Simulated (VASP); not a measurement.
# Ac (Fm-3m) in VASP: a series of runs

Aim: see how the results for Ac move with the level of theory and the settings. Levels: PBEsol-based screened hybrid, BLYP+D4, PBE. Tasks: single point.

Everything below comes from runs of VASP 6.6.1. Logs are shortened: lines on timing, memory, paths and dates and some standing lists are left out, and cuts for length are marked.

### 1 The structure

The structure is cubic, space group Fm-3m (No. 225). Conventional cell: a = 5.311 Å, b = 5.311 Å, c = 5.311 Å, α = 90.00°, β = 90.00°, γ = 90.00°. Ac (site symmetry m-3m) is surrounded by 12 Ac at 3.76 Å.

### 2 Single point, PBEsol-based screened hybrid

File POSCAR:

```
Ac
1.0
    0.0000000000      2.6555000000      2.6555000000
    2.6555000000      0.0000000000      2.6555000000
    2.6555000000      2.6555000000      0.0000000000
Ac
1
Direct
    0.0000000000      0.0000000000      0.0000000000
```

File INCAR.step1:

```
SYSTEM = Ac
PREC     = Accurate       ! precision mode
ENCUT    = 520            ! plane-wave cutoff, eV
EDIFF    = 1E-5           ! SCF threshold, eV
ISMEAR   = 1              ! smearing method
SIGMA    = 0.15           ! smearing width, eV
LREAL    = .FALSE.        ! projectors in reciprocal space
LASPH    = .TRUE.         ! aspherical terms in the spheres
NELM     = 100            ! most SCF steps
ALGO     = Normal         ! electronic algorithm
ISIF     = 2              ! what is computed and relaxed
LWAVE    = .TRUE.         ! write WAVECAR
LCHARG   = .FALSE.        ! write CHGCAR
NBANDS   = 12             ! bands
GGA      = PE             ! functional
```

File INCAR.step2:

```
SYSTEM = Ac
PREC     = Accurate       ! precision mode
ENCUT    = 520            ! plane-wave cutoff, eV
EDIFF    = 1E-7           ! SCF threshold, eV
ISMEAR   = 1              ! smearing method
SIGMA    = 0.15           ! smearing width, eV
LREAL    = .FALSE.        ! projectors in reciprocal space
LASPH    = .TRUE.         ! aspherical terms in the spheres
NELM     = 100            ! most SCF steps
ALGO     = Normal         ! electronic algorithm
ISIF     = 2              ! what is computed and relaxed
LWAVE    = .FALSE.        ! write WAVECAR
LCHARG   = .FALSE.        ! write CHGCAR
GGA      = PS             ! functional
LHFCALC  = .TRUE.         ! exact exchange
AEXX     = 0.25           ! exact-exchange fraction
HFSCREEN = 0.207          ! screening, 1/A
PRECFOCK = Normal       
NBANDS   = 12             ! bands
ISTART   = 1
```

File KPOINTS:

```
Automatic mesh
0
G
  6 6 6
  0 0 0
```

Potentials or basis: VASP PAW PBE potentials, release 64 (Ac).

Command:

```console
cat potpaw_PBE.64/Ac/POTCAR > POTCAR
cp INCAR.step1 INCAR
mpirun -np 1 vasp_std > vasp.out
cp INCAR.step2 INCAR
mpirun -np 1 vasp_std > vasp.out
```

OUTCAR:

```text
SYSTEM = Ac
   PREC = Accurate
   ENCUT = 520
   EDIFF = 1E-7
   ISMEAR = 1
   LREAL = .FALSE.
   LASPH = .TRUE.
   NELM = 100
   ISIF = 2
   GGA = PS
   LHFCALC = .TRUE.
   AEXX = 0.25
   HFSCREEN = 0.207
   PRECFOCK = Normal
   ISTART = 1

 ion  position               nearest neighbor table
   1  0.000  0.000  0.000-

  LATTYP: Found a face centered cubic cell.
 ALAT       =     5.3110000000

  Lattice vectors:

 A1 = (   0.0000000000,   2.6555000000,   2.6555000000)
 A2 = (   2.6555000000,   0.0000000000,   2.6555000000)
 A3 = (   2.6555000000,   2.6555000000,   0.0000000000)

Analysis of symmetry for initial positions (statically):
=====================================================================
 Subroutine PRICEL returns:
 Original cell was already a primitive cell.

 Routine SETGRP: Setting up the symmetry group for a
 face centered cubic supercell.

 Subroutine GETGRP returns: Found 48 space group operations
 (whereof 48 operations were pure point group operations)
 out of a pool of 48 trial point group operations.

The static configuration has the point symmetry O_h .

Analysis of symmetry for dynamics (positions and initial velocities):
=====================================================================
 Subroutine PRICEL returns:
 Original cell was already a primitive cell.

 Routine SETGRP: Setting up the symmetry group for a
 face centered cubic supercell.

 Subroutine GETGRP returns: Found 48 space group operations
 (whereof 48 operations were pure point group operations)
 out of a pool of 48 trial point group operations.

The dynamic configuration has the point symmetry O_h .

 Subroutine INISYM returns: Found 48 space group operations
 (whereof 48 operations are pure point group operations),
 and found     1 'primitive' translations

----------------------------------------------------------------------------------------

                                     Primitive cell

  volume of cell :      37.4515

  direct lattice vectors                    reciprocal lattice vectors
     0.000000000  2.655500000  2.655500000    -0.188288458  0.188288458  0.188288458
     2.655500000  0.000000000  2.655500000     0.188288458 -0.188288458  0.188288458
     2.655500000  2.655500000  0.000000000     0.188288458  0.188288458 -0.188288458

  length of vectors
     3.755444115  3.755444115  3.755444115     0.326125176  0.326125176  0.326125176

  position of ions in fractional coordinates (direct lattice)
     0.000000000  0.000000000  0.000000000

  ion indices of the primitive-cell ions
   primitive index   ion index
                 1           1

----------------------------------------------------------------------------------------

 KPOINTS: Automatic mesh

Automatic generation of k-mesh.
 Grid dimensions read from file:
 generate k-points for:    6    6    6

 Generating k-lattice:

  Cartesian coordinates                     Fractional coordinates (reciprocal lattice)
    -0.031381410  0.031381410  0.031381410     0.166666667  0.000000000  0.000000000
     0.031381410 -0.031381410  0.031381410     0.000000000  0.166666667  0.000000000
     0.031381410  0.031381410 -0.031381410     0.000000000  0.000000000  0.166666667

  Length of vectors
     0.054354196  0.054354196  0.054354196

  Shift w.r.t. Gamma in fractional coordinates (k-lattice)
     0.000000000  0.000000000  0.000000000

 Subroutine IBZKPT returns following result:
 ===========================================

 Found     16 irreducible k-points:

 Following reciprocal coordinates:
            Coordinates               Weight
  0.000000  0.000000  0.000000      1.000000
  0.166667  0.000000  0.000000      8.000000
  0.333333  0.000000  0.000000      8.000000
  0.500000  0.000000  0.000000      4.000000
  0.166667  0.166667  0.000000      6.000000
  0.333333  0.166667  0.000000     24.000000
[... 8 lines left out ...]
 -0.333333  0.333333  0.166667     24.000000
 -0.333333  0.500000  0.166667     12.000000
   k-points           NKPTS =     16   k-points in BZ     NKDIM =    216   number of bands    NBANDS=     12
   number of dos      NEDOS =    301   number of ions     NIONS =      1
   total plane-waves  NPLWV =  21952
   dimension x,y,z NGX =    28 NGY =   28 NGZ =   28
   dimension x,y,z NGXF=    56 NGYF=   56 NGZF=   56
   ions per type =               1
   NGX,Y,Z   is equivalent  to a cutoff of  12.40, 12.40, 12.40 a.u.
   NGXF,Y,Z  is equivalent  to a cutoff of  24.79, 24.79, 24.79 a.u.
 SYSTEM =  Ac
   PREC   = accura    normal or accurate (medium, high low for compatibility)
   ISTART =      1    job   : 0-new  1-cont  2-samecut
   ICHARG =      0    charge: 1-file 2-atom 10-const
   ISPIN  =      1    spin polarized calculation?
   LNONCOLLINEAR =      F non collinear calculations
   LSORBIT =      F    spin-orbit coupling
   LASPH  =      T    aspherical Exc in radial PAW
   ENCUT  =  520.0 eV  38.22 Ry    6.18 a.u.   6.98  6.98  6.98*2*pi/ulx,y,z
   NELM   =    100;   NELMIN=  2; NELMDL=  0     # of ELM steps
   EDIFF  = 0.1E-06   stopping-criterion for ELM
   LREAL  =      F    real-space projection
   EDIFFG = 0.1E-05   stopping-criterion for IOM
   NSW    =      0    number of steps for IOM
   IBRION =     -1    ionic relax: 0-MD 1-quasi-New 2-CG
   NFREE  =      0    steps in history (QN), initial steepest desc. (CG)
   ISIF   =      2    stress and relaxation
   ISYM   =      3    0-nonsym 1-usesym 2-fastsym
   POTIM  = 0.5000    time-step for ionic-motion
   TEBEG  =    0.0;   TEEND  =   0.0 temperature during run
   PSTRESS=    0.0 pullay stress
   NELECT =      11.0000    total number of electrons
   NUPDOWN=      -1.0000    fix difference up-down
   EMIN   =  10.00;   EMAX   =-10.00  energy-range for DOS
   EFERMI =   0.00;   METHOD = LEGACY
   ISMEAR =     1;   SIGMA  =   0.15  broadening in eV -4-tet -1-fermi 0-gaus
   EFERMI_NEDOS =   21; number of points for ismear=-14 and -15
   IALGO  =     38    algorithm
   IMIX   =      1    mixing-type and parameters
     AMIX     =   0.40;   BMIX     =  1.00
     AMIX_MAG =   1.60;   BMIX_MAG =  1.00
  volume/ion in A,a.u.               =      37.45       252.74
  Fermi-wavevector in a.u.,A,eV,Ry     =   1.088218  2.056435 16.112283  1.184219
  Thomas-Fermi vector in A             =   2.224395
   LORBIT       =      0    0 simple, 1 ext, 2 COOP (PROOUT), +10 PAW based schemes
   GGA     = PS    functional components
   LHFCALC =     T    Hartree Fock is set to
   PRECFOCK=normal    Normal, Fast or Accurate (Low or Medium for compatibility)
   ENCUT4O =  -1.0   cutoff for four orbital integrals eV
   NKREDX  =     1    reduce k-point grid by
   NKREDY  =     1    reduce k-point grid by
   NKREDZ  =     1    reduce k-point grid by
   AEXX    =    0.2500 exact exchange contribution
   HFSCREEN=    0.2070 screening length (either q_TF or 0.3 A-1)
   HFSCREENC=   0.2070 screening length for correlation (either q_TF or 0.3 A-1)
   ENCUTFOCK=  -1.0 apply spherical cutoff to Coloumb kernel
   IVDW    =     0    specifies the selected vdW correction
   LEPSILON=     F    determine dielectric tensor
   LRPA    =     F    only Hartree local field effects (RPA)
 non-spin polarized calculation
 Methfessel and Paxton  Order N= 1 SIGMA  =   0.15
  energy-cutoff  :      520.00
  volume of cell :       37.45
 maximum number of plane-waves:      1018
  NGX = 24; NGY = 24; NGZ = 24

 number of electron      11.0000001 magnetization

 Free energy of the ion-electron system (eV)
  ---------------------------------------------------
  ext. energy  EPLUGINS =         0.00000000
  ---------------------------------------------------
  free energy    TOTEN  =        -4.44029960 eV

  energy without entropy =       -4.43964398  energy(sigma->0) =       -4.44008106

 E-fermi :   7.5373     XC(G=0):  -8.4989

 val. band max:        7.5233433291   @ k =   0.3333   0.1667   0.0000
 cond. band min:       7.8266680569   @ k =   0.1667   0.1667   0.0000
 fundamental gap:      0.3033247278
 Fermi energy:         7.5373352947

 k-point     1 :       0.0000    0.0000    0.0000
  band No.  band energies     occupation
      1     -30.1555      2.00000
      2      -7.7106      2.00000
      3      -7.7106      2.00000
      4      -7.7106      2.00000
      5       2.6638      2.00000
      6       9.6943     -0.00000
      7       9.6943     -0.00000
      8       9.6943     -0.00000
      9      10.8658      0.00000
     10      12.9792      0.00000
     11      12.9792      0.00000
     12      12.9792      0.00000

 k-point     2 :       0.1667    0.0000    0.0000
  band No.  band energies     occupation
      1     -30.0988      2.00000
      2      -8.4441      2.00000
      3      -7.7893      2.00000
      4      -7.7893      2.00000
      5       3.7950      2.00000
      6       8.5106     -0.00000
      7       9.9515     -0.00000
      8       9.9515     -0.00000
      9      11.8098      0.00000
     10      11.8098      0.00000
     11      12.0304      0.00000
     12      13.1414      0.00000

 k-point     3 :       0.3333    0.0000    0.0000
  band No.  band energies     occupation
      1     -29.9828      2.00000
      2      -9.6314      2.00000
      3      -7.9417      2.00000
      4      -7.9417      2.00000
      5       4.9410      2.00000
      6       9.2408     -0.00000
      7       9.6575     -0.00000
      8       9.6575     -0.00000
      9      11.2837      0.00000
     10      12.4183      0.00000
     11      12.4183      0.00000
     12      14.9954      0.00000
[... 166 lines left out ...]
 k-point    15 :      -0.3333    0.3333    0.1667
  band No.  band energies     occupation
      1     -29.8663      2.00000
      2      -9.6280      2.00000
      3      -9.0318      2.00000
      4      -8.3943      2.00000
      5       6.8771      2.00000
      6       7.2975      2.04626
      7       9.0149     -0.00000
      8      10.6231      0.00000
      9      12.2813      0.00000
     10      13.4154      0.00000
     11      14.3209      0.00000
     12      15.2789      0.00000

 k-point    16 :      -0.3333    0.5000    0.1667
  band No.  band energies     occupation
      1     -29.8472      2.00000
      2      -9.6500      2.00000
      3      -8.9654      2.00000
      4      -8.6344      2.00000
      5       5.9089      2.00000
      6       6.9611      2.00000
      7      10.0445     -0.00000
      8      10.7371      0.00000
      9      13.4057      0.00000
     10      13.6137      0.00000
     11      15.1630      0.00000
     12      15.2283      0.00000

------------------------ aborting loop because EDIFF is reached ----------------------------------------

  FORCE on cell =-STRESS in cart. coord.  units (eV):
  Direction    XX          YY          ZZ          XY          YZ          ZX
  --------------------------------------------------------------------------------------
  -------------------------------------------------------------------------------------
  Total        1.4220197      1.4220197      1.4220197      0.0000000     -0.0000000     -0.0000000
  in kB       60.8341265     60.8341265     60.8341265      0.0000000     -0.0000000     -0.0000000
  external PRESSURE =      60.8341265 kB  Pullay stress =       0.0000000 kB

 VOLUME and BASIS-vectors are now :
 -----------------------------------------------------------------------------
  energy-cutoff  :      520.00
  volume of cell :       37.45
      direct lattice vectors                 reciprocal lattice vectors
     0.000000000  2.655500000  2.655500000    -0.188288458  0.188288458  0.188288458
     2.655500000  0.000000000  2.655500000     0.188288458 -0.188288458  0.188288458
     2.655500000  2.655500000  0.000000000     0.188288458  0.188288458 -0.188288458

 POSITION                                       TOTAL-FORCE (eV/Angst)
 -----------------------------------------------------------------------------------
      0.00000      0.00000      0.00000         0.000000      0.000000      0.000000
 -----------------------------------------------------------------------------------
    total drift:                                0.000000      0.000000      0.000000

  FREE ENERGIE OF THE ION-ELECTRON SYSTEM (eV)
  ---------------------------------------------------
  free  energy   TOTEN  =        -4.4402995962 eV

  energy  without entropy=       -4.4396439816  energy(sigma->0) =       -4.44008106
```

Wall time 19 min (1 thread of Intel Xeon Platinum 8488C (Sapphire Rapids), shared host); peak memory 0.28 GiB.

What came out:

- Free energy: -4.4403 eV
- Pressure: 6.1 GPa
- Band gap on the k mesh: none (metal or under the smearing width)

Levels at points of the mesh, in eV from the Fermi level:
```csv
k point,band 3,band 4,band 5,band 6,band 7,band 8
"(0.00, 0.00, 0.00)",-15.25,-15.25,-4.87,2.16,2.16,2.16
"(0.50, 0.00, 0.00)",-15.55,-15.55,-2.61,1.82,1.82,2.75
"(0.50, 0.50, 0.00)",-16.10,-16.10,-2.80,-1.90,4.64,5.67
```

Caveat: the PAW data sets were made with another functional, which shifts forces and pressure a little; spin-orbit coupling is left out, which moves the levels of the heavy elements.

(Continued in part 2 of 2.)
